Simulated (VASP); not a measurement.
# HfOs (R-3m) in VASP: further runs

HfOs is run at these levels: r2SCAN; tasks: single point.

All numbers are computed with VASP 6.6.1; they aren't measurements. Logs are shortened: lines on timing, memory, paths and dates and some standing lists are left out, and cuts for length are marked.

## Step 1: The cell of the first run

Symmetry: R-3m, No. 166, trigonal system. Conventional cell: a = 5.771 Å, b = 5.771 Å, c = 3.534 Å, α = 90.00°, β = 90.00°, γ = 120.00°. Hf (site symmetry -3m) has 2 Os at 1.77 Å within 2.3 Å. Os (site symmetry -3m) has 2 Hf at 1.77 Å within 2.3 Å.

## Step 2: Single point, r2SCAN

The input, POSCAR:

```
HfOs
1.0
    3.4007369005     -0.6801473801     -0.6801473801
   -0.6801473801      3.4007369005     -0.6801473801
   -0.6801473801     -0.6801473801      3.4007369005
Hf Os
1 1
Direct
    0.0000000000      0.0000000000      0.0000000000
    0.5000000000      0.5000000000      0.5000000000
```

The input, INCAR.step1:

```
PREC     = Accurate       # precision mode
ENCUT    = 520            # plane-wave cutoff, eV
ISMEAR   = 0              # smearing method
SIGMA    = 0.15           # smearing width, eV
LREAL    = F              # projectors in reciprocal space
LASPH    = T              # aspherical terms in the spheres
NELM     = 60             # most SCF steps
NBANDS   = 16             # bands
GGA      = PE             # functional
ALGO     = Normal         # electronic algorithm
EDIFF    = 1E-4           # SCF threshold, eV
LWAVE    = T              # write WAVECAR
LCHARG   = F              # write CHGCAR
```

The input, INCAR.step2:

```
PREC     = Accurate       # precision mode
ENCUT    = 520            # plane-wave cutoff, eV
EDIFF    = 1E-6           # SCF threshold, eV
ISMEAR   = 0              # smearing method
SIGMA    = 0.15           # smearing width, eV
LREAL    = F              # projectors in reciprocal space
LASPH    = T              # aspherical terms in the spheres
NELM     = 60             # most SCF steps
ALGO     = Normal         # electronic algorithm
ISIF     = 2              # what is computed and relaxed
LWAVE    = F              # write WAVECAR
LCHARG   = T              # write CHGCAR
METAGGA  = R2SCAN         # meta-GGA
LMIXTAU  = T            
LELF     = T              # ELF
LVHAR    = T            
NBANDS   = 16             # bands
ISTART   = 1
```

The input, KPOINTS:

```
Automatic mesh
0
Gamma
  16 16 16
```

Potentials or basis: VASP PAW PBE potentials, release 64 (Hf_pv, Os).

On the command line:

```
cat potpaw_PBE.64/Hf_pv/POTCAR potpaw_PBE.64/Os/POTCAR > POTCAR
cp INCAR.step1 INCAR
mpirun -np 1 vasp_std > vasp.out
cp INCAR.step2 INCAR
mpirun -np 1 vasp_std > vasp.out
```

OUTCAR:

```text
PREC = Accurate
   ENCUT = 520
   EDIFF = 1E-6
   ISMEAR = 0
   LREAL = F
   LASPH = T
   NELM = 60
   ISIF = 2
   METAGGA = R2SCAN
   ISTART = 1

 ion  position               nearest neighbor table
   1  0.000  0.000  0.000-   2 1.77   2 1.77   2 3.38   2 3.38   2 3.38   2 3.38   2 3.38   2 3.38

   2  0.500  0.500  0.500-   1 1.77   1 1.77   1 3.38   1 3.38   1 3.38   1 3.38   1 3.38   1 3.38

 -----------------------------------------------------------------------------
|                                                                             |
|           W    W    AA    RRRRR   N    N  II  N    N   GGGG   !!!           |
|           W    W   A  A   R    R  NN   N  II  NN   N  G    G  !!!           |
|           W    W  A    A  R    R  N N  N  II  N N  N  G       !!!           |
|           W WW W  AAAAAA  RRRRR   N  N N  II  N  N N  G  GGG   !            |
|           WW  WW  A    A  R   R   N   NN  II  N   NN  G    G                |
|           W    W  A    A  R    R  N    N  II  N    N   GGGG   !!!           |
|                                                                             |
|     The distance between some ions is very small. Please check the          |
|     nearest-neighbor list in the OUTCAR file.                               |
|     I HOPE YOU KNOW WHAT YOU ARE DOING!                                     |
|                                                                             |
 -----------------------------------------------------------------------------

  LATTYP: Found a body centered cubic cell.
 ALAT       =     4.0808842806

  Lattice vectors:

 A1 = (   3.4007369005,  -0.6801473801,  -0.6801473801)
 A2 = (  -0.6801473801,   3.4007369005,  -0.6801473801)
 A3 = (  -0.6801473801,  -0.6801473801,   3.4007369005)

Analysis of symmetry for initial positions (statically):
=====================================================================
 Subroutine PRICEL returns:
 Original cell was already a primitive cell.

 Routine SETGRP: Setting up the symmetry group for a
 body centered cubic supercell.

 Subroutine GETGRP returns: Found 12 space group operations
 (whereof 12 operations were pure point group operations)
 out of a pool of 48 trial point group operations.

The static configuration has the point symmetry D_3d.

Analysis of symmetry for dynamics (positions and initial velocities):
=====================================================================
 Subroutine PRICEL returns:
 Original cell was already a primitive cell.

 Routine SETGRP: Setting up the symmetry group for a
 body centered cubic supercell.

 Subroutine GETGRP returns: Found 12 space group operations
 (whereof 12 operations were pure point group operations)
 out of a pool of 48 trial point group operations.

The dynamic configuration has the point symmetry D_3d.

 Subroutine INISYM returns: Found 12 space group operations
 (whereof 12 operations are pure point group operations),
 and found     1 'primitive' translations

----------------------------------------------------------------------------------------

                                     Primitive cell

  volume of cell :      33.9807

  direct lattice vectors                    reciprocal lattice vectors
     3.400736901 -0.680147380 -0.680147380     0.326726572  0.081681643  0.081681643
    -0.680147380  3.400736901 -0.680147380     0.081681643  0.326726572  0.081681643
    -0.680147380 -0.680147380  3.400736901     0.081681643  0.081681643  0.326726572

  length of vectors
     3.534149457  3.534149457  3.534149457     0.346545862  0.346545862  0.346545862

  position of ions in fractional coordinates (direct lattice)
     0.000000000  0.000000000  0.000000000
     0.500000000  0.500000000  0.500000000

  ion indices of the primitive-cell ions
   primitive index   ion index
                 1           1
                 2           2

----------------------------------------------------------------------------------------

 KPOINTS: Automatic mesh

Automatic generation of k-mesh.
 Grid dimensions read from file:
 generate k-points for:   16   16   16

 Generating k-lattice:

  Cartesian coordinates                     Fractional coordinates (reciprocal lattice)
     0.020420411  0.005105103  0.005105103     0.062500000 -0.000000000  0.000000000
     0.005105103  0.020420411  0.005105103    -0.000000000  0.062500000  0.000000000
     0.005105103  0.005105103  0.020420411     0.000000000  0.000000000  0.062500000

  Length of vectors
     0.021659116  0.021659116  0.021659116

  Shift w.r.t. Gamma in fractional coordinates (k-lattice)
     0.000000000  0.000000000  0.000000000

 Subroutine IBZKPT returns following result:
 ===========================================

 Found    417 irreducible k-points:

 Following reciprocal coordinates:
            Coordinates               Weight
  0.000000  0.000000  0.000000      1.000000
  0.062500 -0.000000 -0.000000      6.000000
  0.062500  0.000000 -0.062500      6.000000
  0.125000 -0.000000 -0.000000      6.000000
  0.125000  0.000000 -0.125000      6.000000
  0.187500 -0.000000 -0.000000      6.000000
[... 16 lines left out ...]
  0.187500 -0.062500  0.000000     12.000000
  0.187500 -0.125000 -0.062500     12.000000
 [... further k-points ...]
   k-points           NKPTS =    417   k-points in BZ     NKDIM =    417   number of bands    NBANDS=     16
   number of dos      NEDOS =    301   number of ions     NIONS =      2
   total plane-waves  NPLWV =  21952
   dimension x,y,z NGX =    28 NGY =   28 NGZ =   28
   dimension x,y,z NGXF=    56 NGYF=   56 NGZF=   56
   ions per type =               1   1
   NGX,Y,Z   is equivalent  to a cutoff of  13.17, 13.17, 13.17 a.u.
   NGXF,Y,Z  is equivalent  to a cutoff of  26.34, 26.34, 26.34 a.u.
 SYSTEM =  unknown system
   PREC   = accura    normal or accurate (medium, high low for compatibility)
   ISTART =      1    job   : 0-new  1-cont  2-samecut
   ICHARG =      0    charge: 1-file 2-atom 10-const
   ISPIN  =      1    spin polarized calculation?
   LNONCOLLINEAR =      F non collinear calculations
   LSORBIT =      F    spin-orbit coupling
   LASPH  =      T    aspherical Exc in radial PAW
   ENCUT  =  520.0 eV  38.22 Ry    6.18 a.u.   6.57  6.57  6.57*2*pi/ulx,y,z
   NELM   =     60;   NELMIN=  2; NELMDL=  0     # of ELM steps
   EDIFF  = 0.1E-05   stopping-criterion for ELM
   LREAL  =      F    real-space projection
   EDIFFG = 0.1E-04   stopping-criterion for IOM
   NSW    =      0    number of steps for IOM
   IBRION =     -1    ionic relax: 0-MD 1-quasi-New 2-CG
   NFREE  =      0    steps in history (QN), initial steepest desc. (CG)
   ISIF   =      2    stress and relaxation
   ISYM   =      2    0-nonsym 1-usesym 2-fastsym
   POTIM  = 0.5000    time-step for ionic-motion
   TEBEG  =    0.0;   TEEND  =   0.0 temperature during run
   PSTRESS=    0.0 pullay stress
   NELECT =      18.0000    total number of electrons
   NUPDOWN=      -1.0000    fix difference up-down
   EMIN   =  10.00;   EMAX   =-10.00  energy-range for DOS
   EFERMI =   0.00;   METHOD = LEGACY
   ISMEAR =     0;   SIGMA  =   0.15  broadening in eV -4-tet -1-fermi 0-gaus
   EFERMI_NEDOS =   21; number of points for ismear=-14 and -15
   IALGO  =     38    algorithm
   IMIX   =      4    mixing-type and parameters
     AMIX     =   0.40;   BMIX     =  1.00
     AMIX_MAG =   1.60;   BMIX_MAG =  1.00
  volume/ion in A,a.u.               =      16.99       114.66
  Fermi-wavevector in a.u.,A,eV,Ry     =   1.324610  2.503150 23.872671  1.754592
  Thomas-Fermi vector in A             =   2.454132
   LORBIT       =      0    0 simple, 1 ext, 2 COOP (PROOUT), +10 PAW based schemes
   METAGGA = R2SCAN    functional components
   LHFCALC =     F    Hartree Fock is set to
   AEXX    =    0.0000 exact exchange contribution
   IVDW    =     0    specifies the selected vdW correction
   LEPSILON=     F    determine dielectric tensor
   LRPA    =     F    only Hartree local field effects (RPA)
 non-spin polarized calculation
 Gauss-broadening in eV      SIGMA  =   0.15
  energy-cutoff  :      520.00
  volume of cell :       33.98
 maximum number of plane-waves:       943
   NGX = 13   NGY = 13   NGZ = 13

 number of electron      18.0000000 magnetization

 Free energy of the ion-electron system (eV)
  ---------------------------------------------------
  ext. energy  EPLUGINS =         0.00000000
  ---------------------------------------------------
  free energy    TOTEN  =       -80.37003712 eV

  energy without entropy =      -80.36008450  energy(sigma->0) =      -80.36506081

 E-fermi :   6.8463     XC(G=0): -13.2395

 val. band max:        6.8452721456   @ k =  -0.3750   0.4375   0.2500
 cond. band min:       6.8481941543   @ k =   0.4375  -0.3750   0.4375
 fundamental gap:      0.0029220087
 Fermi energy:         6.8462693316

 k-point     1 :       0.0000    0.0000    0.0000
  band No.  band energies     occupation
      1     -25.4558      2.00000
      2     -25.4416      2.00000
      3     -25.4416      2.00000
      4      -3.0195      2.00000
      5      -2.6101      2.00000
      6      -2.6101      2.00000
[... 8 lines left out ...]
     15      17.5546      0.00000
     16      19.2231      0.00000

 k-point     2 :       0.0625   -0.0000   -0.0000
  band No.  band energies     occupation
      1     -25.6504      2.00000
      2     -25.4639      2.00000
      3     -25.4584      2.00000
      4      -2.8912      2.00000
      5      -2.4721      2.00000
      6      -2.4692      2.00000
[... 8 lines left out ...]
     15      17.6940      0.00000
     16      19.1569      0.00000

 k-point     3 :       0.0625    0.0000   -0.0625
  band No.  band energies     occupation
      1     -25.4565      2.00000
      2     -25.4491      2.00000
      3     -25.4432      2.00000
      4      -2.9301      2.00000
      5      -2.6042      2.00000
      6      -2.5859      2.00000
[... 8 lines left out ...]
     15      18.3895      0.00000
     16      19.2248      0.00000
[... 362 lines left out ...]
 k-point    23 :       0.1875   -0.0625    0.0000
  band No.  band energies     occupation
      1     -26.1818      2.00000
      2     -25.5488      2.00000
      3     -25.5070      2.00000
      4      -2.2616      2.00000
      5      -2.0410      2.00000
      6      -1.9864      2.00000
[... 8 lines left out ...]
     15      17.9737      0.00000
     16      18.9483      0.00000

 k-point    24 :       0.1875   -0.1250   -0.0625
  band No.  band energies     occupation
      1     -25.4896      2.00000
      2     -25.4608      2.00000
      3     -25.4512      2.00000
      4      -2.5701      2.00000
      5      -2.4585      2.00000
      6      -2.4405      2.00000
[... 8 lines left out ...]
     15      19.0651      0.00000
     16      19.1846      0.00000

 [... further k-points ...]

------------------------ aborting loop because EDIFF is reached ----------------------------------------

  FORCE on cell =-STRESS in cart. coord.  units (eV):
  Direction    XX          YY          ZZ          XY          YZ          ZX
  --------------------------------------------------------------------------------------
  -------------------------------------------------------------------------------------
  Total       39.7204988     39.7204988     39.7204988     41.8224528     41.8224528     41.8224528
  in kB     1872.8044467   1872.8044467   1872.8044467   1971.9106747   1971.9106747   1971.9106747
  external PRESSURE =    1872.8044467 kB  Pullay stress =       0.0000000 kB

 VOLUME and BASIS-vectors are now :
 -----------------------------------------------------------------------------
  energy-cutoff  :      520.00
  volume of cell :       33.98
      direct lattice vectors                 reciprocal lattice vectors
     3.400736901 -0.680147380 -0.680147380     0.326726572  0.081681643  0.081681643
    -0.680147380  3.400736901 -0.680147380     0.081681643  0.326726572  0.081681643
    -0.680147380 -0.680147380  3.400736901     0.081681643  0.081681643  0.326726572

 POSITION                                       TOTAL-FORCE (eV/Angst)
 -----------------------------------------------------------------------------------
      0.00000      0.00000      0.00000         0.000000      0.000000     -0.000000
      1.02022      1.02022      1.02022        -0.000000     -0.000000      0.000000
 -----------------------------------------------------------------------------------
    total drift:                               -0.000000      0.000000      0.000000

  FREE ENERGIE OF THE ION-ELECTRON SYSTEM (eV)
  ---------------------------------------------------
  free  energy   TOTEN  =       -80.3700371232 eV

  energy  without entropy=      -80.3600845002  energy(sigma->0) =      -80.36506081
```

It took 12 min on 1 thread of Intel Xeon 6975P-C (Granite Rapids), shared host; peak memory 0.38 GiB.

Results:

| Item | Value |
| --- | --- |
| Free energy | -80.3700 eV |
| Pressure | 187.3 GPa |
| Band gap on the k mesh | zero (bands 9 and 10 overlap by 2.56 eV) |

Stress tensor (GPa, compression positive):
```
187.28 197.19 197.19
197.19 187.28 197.19
197.19 197.19 187.28
```

Caveat: atoms lie so close that the PAW spheres overlap strongly, which falsifies energies and pressures; the cell stands under pressure; the PAW data sets were made with another functional, which shifts forces and pressure a little; spin-orbit coupling is left out, which moves the levels of the heavy elements.

[end of part 1 of 2]

The gap in the log of VASP goes by the Fermi energy; the results here count the filled bands.